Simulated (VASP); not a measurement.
# Os4O in VASP: notebook

The runs below take Os4O through single point, with PBEsol.

Program: VASP 6.6.1. These are calculated values, not measurements. Logs are shortened: lines on timing, memory, paths and dates and some standing lists are left out, and cuts for length are marked.

## Step 1: The cell of the first run

The cell holds a slab with vacuum, 5 atoms: a = 2.701 Å, b = 2.701 Å, c = 24.730 Å, α = 90.00°, β = 90.00°, γ = 90.00°.

## Step 2: Single point, PBEsol

Input file INCAR:

```
ALGO = Normal ; DIPOL = 0.5 0.5 0.496
EDIFF = 1E-6 ; ENCUT = 520
GGA = PS ; IDIPOL = 3
ISIF = 2 ; ISMEAR = 0
LASPH = True ; LCHARG = False
LDIPOL = True ; LREAL = False
LWAVE = False ; NBANDS = 27
NELM = 100 ; PREC = Accurate
SIGMA = 0.1
```

Input file KPOINTS:

```
k-points
0
Gamma
  11 11 1
```

Input file POSCAR:

```
Os4O
1.0
    2.7013757170      0.0000000000      0.0000000000
    0.0000000000      2.7013757170      0.0000000000
    0.0000000000      0.0000000000     24.7304832641
Os O
4 1
Direct
    0.5000000000      0.5000000000      0.3437053740
    0.0000000000      0.0000000000      0.4209445071
    0.5000000000      0.5000000000      0.5008915403
    0.0000000000      0.0000000000      0.5737197038
    0.0000000000      0.0000000000      0.6428405688
```

Potentials or basis: VASP PAW PBE potentials, release 64 (Os, O).

The run is started by

```
$ cat potpaw_PBE.64/Os/POTCAR potpaw_PBE.64/O/POTCAR > POTCAR
$ mpirun -np 1 vasp_std > vasp.out
```

OUTCAR:

```text
EDIFF = 1E-6
   ENCUT = 520
   GGA = PS
   ISIF = 2
   ISMEAR = 0
   LASPH = True
   LREAL = False
   NELM = 100
   PREC = Accurate

 ion  position               nearest neighbor table
   1  0.500  0.500  0.344-   2 2.70   2 2.70   2 2.70   2 2.70
   2  0.000  0.000  0.421-   1 2.70   1 2.70   1 2.70   1 2.70   3 2.75   3 2.75   3 2.75   3 2.75

   3  0.500  0.500  0.501-   4 2.63   4 2.63   4 2.63   4 2.63   2 2.75   2 2.75   2 2.75   2 2.75

   4  0.000  0.000  0.574-   5 1.71   3 2.63   3 2.63   3 2.63   3 2.63
   5  0.000  0.000  0.643-   4 1.71

  LATTYP: Found a simple tetragonal cell.
 ALAT       =     2.7013757170
 C/A-ratio  =     9.1547736616

  Lattice vectors:

 A1 = (   2.7013757170,   0.0000000000,   0.0000000000)
 A2 = (   0.0000000000,   2.7013757170,   0.0000000000)
 A3 = (   0.0000000000,   0.0000000000,  24.7304832641)

Analysis of symmetry for initial positions (statically):
=====================================================================
 Subroutine PRICEL returns:
 Original cell was already a primitive cell.

 Routine SETGRP: Setting up the symmetry group for a
 simple tetragonal supercell.

 Subroutine GETGRP returns: Found  8 space group operations
 (whereof  8 operations were pure point group operations)
 out of a pool of 16 trial point group operations.

The static configuration has the point symmetry C_4v.

Analysis of symmetry for dynamics (positions and initial velocities):
=====================================================================
 Subroutine PRICEL returns:
 Original cell was already a primitive cell.

 Routine SETGRP: Setting up the symmetry group for a
 simple tetragonal supercell.

 Subroutine GETGRP returns: Found  8 space group operations
 (whereof  8 operations were pure point group operations)
 out of a pool of 16 trial point group operations.

The dynamic configuration has the point symmetry C_4v.

 Subroutine INISYM returns: Found  8 space group operations
 (whereof  8 operations are pure point group operations),
 and found     1 'primitive' translations

----------------------------------------------------------------------------------------

                                     Primitive cell

  volume of cell :     180.4690

  direct lattice vectors                    reciprocal lattice vectors
     2.701375717  0.000000000  0.000000000     0.370181754  0.000000000  0.000000000
     0.000000000  2.701375717  0.000000000     0.000000000  0.370181754  0.000000000
     0.000000000  0.000000000 24.730483264     0.000000000  0.000000000  0.040435926

  length of vectors
     2.701375717  2.701375717 24.730483264     0.370181754  0.370181754  0.040435926

  position of ions in fractional coordinates (direct lattice)
     0.500000000  0.500000000  0.343705374
     0.000000000  0.000000000  0.420944507
     0.500000000  0.500000000  0.500891540
     0.000000000  0.000000000  0.573719704
     0.000000000  0.000000000  0.642840569

  ion indices of the primitive-cell ions
   primitive index   ion index
                 1           1
                 2           2
                 3           3
                 4           4
                 5           5

----------------------------------------------------------------------------------------

 KPOINTS: k-points

Automatic generation of k-mesh.
 Grid dimensions read from file:
 generate k-points for:   11   11    1

 Generating k-lattice:

  Cartesian coordinates                     Fractional coordinates (reciprocal lattice)
     0.033652887  0.000000000  0.000000000     0.090909091  0.000000000  0.000000000
     0.000000000  0.033652887  0.000000000     0.000000000  0.090909091  0.000000000
     0.000000000  0.000000000  0.040435926     0.000000000  0.000000000  1.000000000

  Length of vectors
     0.033652887  0.033652887  0.040435926

  Shift w.r.t. Gamma in fractional coordinates (k-lattice)
     0.000000000  0.000000000  0.000000000

 Subroutine IBZKPT returns following result:
 ===========================================

 Found     21 irreducible k-points:

 Following reciprocal coordinates:
            Coordinates               Weight
  0.000000  0.000000  0.000000      1.000000
  0.090909  0.000000  0.000000      4.000000
  0.181818  0.000000  0.000000      4.000000
  0.272727  0.000000  0.000000      4.000000
  0.363636  0.000000  0.000000      4.000000
  0.454545  0.000000  0.000000      4.000000
[... 13 lines left out ...]
  0.454545  0.363636  0.000000      8.000000
  0.454545  0.454545  0.000000      4.000000
   k-points           NKPTS =     21   k-points in BZ     NKDIM =     21   number of bands    NBANDS=     27
   number of dos      NEDOS =    301   number of ions     NIONS =      5
   total plane-waves  NPLWV =  76800
   dimension x,y,z NGX =    20 NGY =   20 NGZ =  192
   dimension x,y,z NGXF=    40 NGYF=   40 NGZF=  384
   ions per type =               4   1
   NGX,Y,Z   is equivalent  to a cutoff of  12.31, 12.31, 12.91 a.u.
   NGXF,Y,Z  is equivalent  to a cutoff of  24.62, 24.62, 25.81 a.u.
 SYSTEM =  unknown system
   PREC   = accura    normal or accurate (medium, high low for compatibility)
   ISTART =      0    job   : 0-new  1-cont  2-samecut
   ICHARG =      2    charge: 1-file 2-atom 10-const
   ISPIN  =      1    spin polarized calculation?
   LNONCOLLINEAR =      F non collinear calculations
   LSORBIT =      F    spin-orbit coupling
   LASPH  =      T    aspherical Exc in radial PAW
   ENCUT  =  520.0 eV  38.22 Ry    6.18 a.u.   5.02  5.02 45.98*2*pi/ulx,y,z
   NELM   =    100;   NELMIN=  2; NELMDL= -5     # of ELM steps
   EDIFF  = 0.1E-05   stopping-criterion for ELM
   LREAL  =      F    real-space projection
   EDIFFG = 0.1E-04   stopping-criterion for IOM
   NSW    =      0    number of steps for IOM
   IBRION =     -1    ionic relax: 0-MD 1-quasi-New 2-CG
   NFREE  =      0    steps in history (QN), initial steepest desc. (CG)
   ISIF   =      2    stress and relaxation
   ISYM   =      2    0-nonsym 1-usesym 2-fastsym
   POTIM  = 0.5000    time-step for ionic-motion
   TEBEG  =    0.0;   TEEND  =   0.0 temperature during run
   PSTRESS=    0.0 pullay stress
   NELECT =      38.0000    total number of electrons
   NUPDOWN=      -1.0000    fix difference up-down
   EMIN   =  10.00;   EMAX   =-10.00  energy-range for DOS
   EFERMI =   0.00;   METHOD = LEGACY
   ISMEAR =     0;   SIGMA  =   0.10  broadening in eV -4-tet -1-fermi 0-gaus
   EFERMI_NEDOS =   21; number of points for ismear=-14 and -15
   IALGO  =     38    algorithm
   IMIX   =      4    mixing-type and parameters
     AMIX     =   0.40;   BMIX     =  1.00
     AMIX_MAG =   1.60;   BMIX_MAG =  1.00
  volume/ion in A,a.u.               =      36.09       243.57
  Fermi-wavevector in a.u.,A,eV,Ry     =   0.973947  1.840492 12.906107  0.948572
  Thomas-Fermi vector in A             =   2.104367
   LORBIT       =      0    0 simple, 1 ext, 2 COOP (PROOUT), +10 PAW based schemes
   GGA     = PS    functional components
   LHFCALC =     F    Hartree Fock is set to
   AEXX    =    0.0000 exact exchange contribution
   IVDW    =     0    specifies the selected vdW correction
   LEPSILON=     F    determine dielectric tensor
   LRPA    =     F    only Hartree local field effects (RPA)
 non-spin polarized calculation
 Gauss-broadening in eV      SIGMA  =   0.10
  energy-cutoff  :      520.00
  volume of cell :      180.47
 maximum number of plane-waves:      4905
   NGX = 11   NGY = 11   NGZ = 91

 dipolmoment           0.000000      0.000000     -0.740508 electrons x Angstroem

 number of electron      37.9999992 magnetization

 dipolmoment           0.000000      0.000000      0.086252 electrons x Angstroem

 Free energy of the ion-electron system (eV)
  ---------------------------------------------------
  ext. energy  EPLUGINS =         0.00000000
  ---------------------------------------------------
  free energy    TOTEN  =       -51.62419158 eV

  energy without entropy =      -51.60298877  energy(sigma->0) =      -51.61359017

 E-fermi :  -1.1155     XC(G=0):  -5.6770

 val. band max:       -1.1325144429   @ k =   0.3636   0.1818   0.0000
 cond. band min:      -1.0916356123   @ k =   0.2727   0.0000   0.0000
 fundamental gap:      0.0408788306
 Fermi energy:        -1.1154893788

 k-point     1 :       0.0000    0.0000    0.0000
  band No.  band energies     occupation
      1     -20.1413      2.00000
      2     -11.3494      2.00000
      3      -9.5408      2.00000
      4      -8.8791      2.00000
      5      -7.9757      2.00000
      6      -7.9216      2.00000
[... 19 lines left out ...]
     26       1.1240      0.00000
     27       1.5864      0.00000

 k-point     2 :       0.0909    0.0000    0.0000
  band No.  band energies     occupation
      1     -20.1023      2.00000
      2     -11.1115      2.00000
      3      -9.3357      2.00000
      4      -8.6966      2.00000
      5      -7.7757      2.00000
      6      -7.7428      2.00000
[... 19 lines left out ...]
     26       1.0265      0.00000
     27       1.6469      0.00000

 k-point     3 :       0.1818    0.0000    0.0000
  band No.  band energies     occupation
      1     -19.9959      2.00000
      2     -10.4630      2.00000
      3      -8.8640      2.00000
      4      -8.3068      2.00000
      5      -7.4180      2.00000
      6      -7.2354      2.00000
[... 19 lines left out ...]
     26       1.5111      0.00000
     27       1.6172      0.00000

 k-point     4 :       0.2727    0.0000    0.0000
  band No.  band energies     occupation
      1     -19.8516      2.00000
      2      -9.6135      2.00000
      3      -8.4902      2.00000
      4      -7.9737      2.00000
      5      -7.2086      2.00000
      6      -6.8365      2.00000
[... 19 lines left out ...]
     26       1.4973      0.00000
     27       2.2384      0.00000

 k-point     5 :       0.3636    0.0000    0.0000
  band No.  band energies     occupation
      1     -19.7136      2.00000
      2      -8.9939      2.00000
      3      -8.4060      2.00000
      4      -7.7206      2.00000
      5      -7.1883      2.00000
      6      -6.8482      2.00000
[... 19 lines left out ...]
     26       1.4325      0.00000
     27       2.6777      0.00000

 k-point     6 :       0.4545    0.0000    0.0000
  band No.  band energies     occupation
      1     -19.6289      2.00000
      2      -8.8846      2.00000
      3      -8.4425      2.00000
      4      -7.4288      2.00000
      5      -7.3260      2.00000
      6      -6.6607      2.00000
[... 354 lines left out ...]
      1     -19.3839      2.00000
      2      -8.0020      2.00000
      3      -7.6284      2.00000
      4      -7.5582      2.00000
      5      -7.4514      2.00000
      6      -6.8733      2.00000
[... 19 lines left out ...]
     26       3.9305      0.00000
     27       4.9401      0.00000

 k-point    19 :       0.3636    0.3636    0.0000
  band No.  band energies     occupation
      1     -19.3413      2.00000
      2      -7.9664      2.00000
      3      -7.7278      2.00000
      4      -7.6673      2.00000
      5      -7.6547      2.00000
      6      -6.7127      2.00000
[... 19 lines left out ...]
     26       3.7390      0.00000
     27       5.3076      0.00000

 k-point    20 :       0.4545    0.3636    0.0000
  band No.  band energies     occupation
      1     -19.2677      2.00000
      2      -8.0937      2.00000
      3      -8.0068      2.00000
      4      -7.9246      2.00000
      5      -7.8170      2.00000
      6      -6.9304      2.00000
[... 19 lines left out ...]
     26       4.8490      0.00000
     27       5.0313      0.00000

 k-point    21 :       0.4545    0.4545    0.0000
  band No.  band energies     occupation
      1     -19.1967      2.00000
      2      -8.3561      2.00000
      3      -8.2728      2.00000
      4      -8.0535      2.00000
      5      -8.0457      2.00000
      6      -7.1956      2.00000
[... 19 lines left out ...]
     26       4.1777      0.00000
     27       5.8119      0.00000

------------------------ aborting loop because EDIFF is reached ----------------------------------------

 vacuum level on the upper side and lower side of the slab       (xc-potential included)         1.029        -1.200

  FORCE on cell =-STRESS in cart. coord.  units (eV):
  Direction    XX          YY          ZZ          XY          YZ          ZX
  --------------------------------------------------------------------------------------
  -------------------------------------------------------------------------------------
  Total        0.1551025      0.1551025     -1.4816676      0.0000000      0.0000000      0.0000000
  in kB        1.3769771      1.3769771    -13.1540289      0.0000000      0.0000000      0.0000000
  external PRESSURE =      -3.4666916 kB  Pullay stress =       0.0000000 kB

 VOLUME and BASIS-vectors are now :
 -----------------------------------------------------------------------------
  energy-cutoff  :      520.00
  volume of cell :      180.47
      direct lattice vectors                 reciprocal lattice vectors
     2.701375717  0.000000000  0.000000000     0.370181754  0.000000000  0.000000000
     0.000000000  2.701375717  0.000000000     0.000000000  0.370181754  0.000000000
     0.000000000  0.000000000 24.730483264     0.000000000  0.000000000  0.040435926

 POSITION                                       TOTAL-FORCE (eV/Angst)
 -----------------------------------------------------------------------------------
      1.35069      1.35069      8.50000         0.000000      0.000000      1.577675
      0.00000      0.00000     10.41016         0.000000     -0.000000     -1.596636
      1.35069      1.35069     12.38729         0.000000      0.000000     -0.037259
      0.00000      0.00000     14.18837         0.000000      0.000000     -0.796430
      0.00000      0.00000     15.89776        -0.000000      0.000000      0.852650
 -----------------------------------------------------------------------------------
    total drift:                               -0.000000      0.000000      0.000624

  FREE ENERGIE OF THE ION-ELECTRON SYSTEM (eV)
  ---------------------------------------------------
  free  energy   TOTEN  =       -51.6241915753 eV

  energy  without entropy=      -51.6029887659  energy(sigma->0) =      -51.61359017

 vacuum level on the upper side and lower side of the slab         6.344         4.097
```

It took 2.1 min on 1 thread of AMD EPYC 9R45 (Zen 5), shared host; peak memory 0.28 GiB.

What came out:

| Quantity | Value |
| --- | --- |
| Free energy | -51.6242 eV |
| Largest force | 1.597 eV/Å |
| Band gap on the k mesh | zero (bands 19 and 20 overlap by 2.01 eV) |

Forces in eV/Å, atoms in the order of the input:
```
Os   0.000  0.000  1.578
Os   0.000  0.000 -1.597
Os   0.000  0.000 -0.037
Os   0.000  0.000 -0.796
O    0.000  0.000  0.853
```

Caveat: the PAW data sets were made with another functional, which shifts forces and pressure a little; spin-orbit coupling is left out, which moves the levels of the heavy elements.

## Step 3: Single point, PBEsol

Input file INCAR:

```
SYSTEM = Os4O
ALGO     = Normal         ! electronic algorithm
DIPOL    = 0.5 0.5 0.492
EDIFF    = 1E-6           ! SCF threshold, eV
ENCUT    = 520            ! plane-wave cutoff, eV
GGA      = PS             ! functional
IDIPOL   = 3            
ISIF     = 2              ! what is computed and relaxed
ISMEAR   = 0              ! smearing method
LASPH    = .True.         ! aspherical terms in the spheres
LCHARG   = .False.        ! write CHGCAR
LDIPOL   = .True.       
LREAL    = .False.        ! projectors in reciprocal space
LWAVE    = .False.        ! write WAVECAR
NBANDS   = 27             ! bands
NELM     = 60             ! most SCF steps
PREC     = Accurate       ! precision mode
SIGMA    = 0.1            ! smearing width, eV
```

Input file KPOINTS:

```
k-points
0
Gamma
  11 11 1
  0 0 0
```

Input file POSCAR:

```
Os4O
1.0
    2.7013757170      0.0000000000      0.0000000000
    0.0000000000      2.7013757170      0.0000000000
    0.0000000000      0.0000000000     24.7304832641
Os O
4 1
Direct
    0.5000000000      0.5000000000      0.3437053740
    0.0000000000      0.0000000000      0.4209445071
    0.5000000000      0.5000000000      0.5001572941
    0.0000000000      0.0000000000      0.5750121210
    0.5000000000      0.5000000000      0.6215187921
```

Potentials or basis: VASP PAW PBE potentials, release 64 (Os, O).

The run is started by

```
$ cat potpaw_PBE.64/Os/POTCAR potpaw_PBE.64/O/POTCAR > POTCAR
$ mpirun -np 1 vasp_std > vasp.out
```

Run time: 88 s. Hardware: 1 thread of AMD EPYC 9R45 (Zen 5), shared host; peak memory 0.27 GiB.

It converged, with:

```yaml
Free_energy: -51.7580 eV
Largest_force: 1.395 eV/Å
Band_gap_on_the_k_mesh: zero (bands 19 and 20 overlap by 2.37 eV)
```

Forces in eV/Å, atoms in the order of the input:
```
Os   0.000  0.000  1.389
Os   0.000  0.000 -1.395
Os   0.000  0.000 -0.032
Os   0.000  0.000 -0.061
O    0.000  0.000  0.100
```

Levels at points of the mesh, in eV from the Fermi level:
| k point | band 17 | band 18 | band 19 | band 20 | band 21 | band 22 |
| --- | --- | --- | --- | --- | --- | --- |
| (0.00, 0.00, 0.00) | -0.94 | -0.94 | -0.15 | -0.13 | 0.66 | 1.01 |

Caveat: the PAW data sets were made with another functional, which shifts forces and pressure a little; spin-orbit coupling is left out, which moves the levels of the heavy elements.

The gap in the log of VASP goes by the Fermi energy; the results here count the filled bands.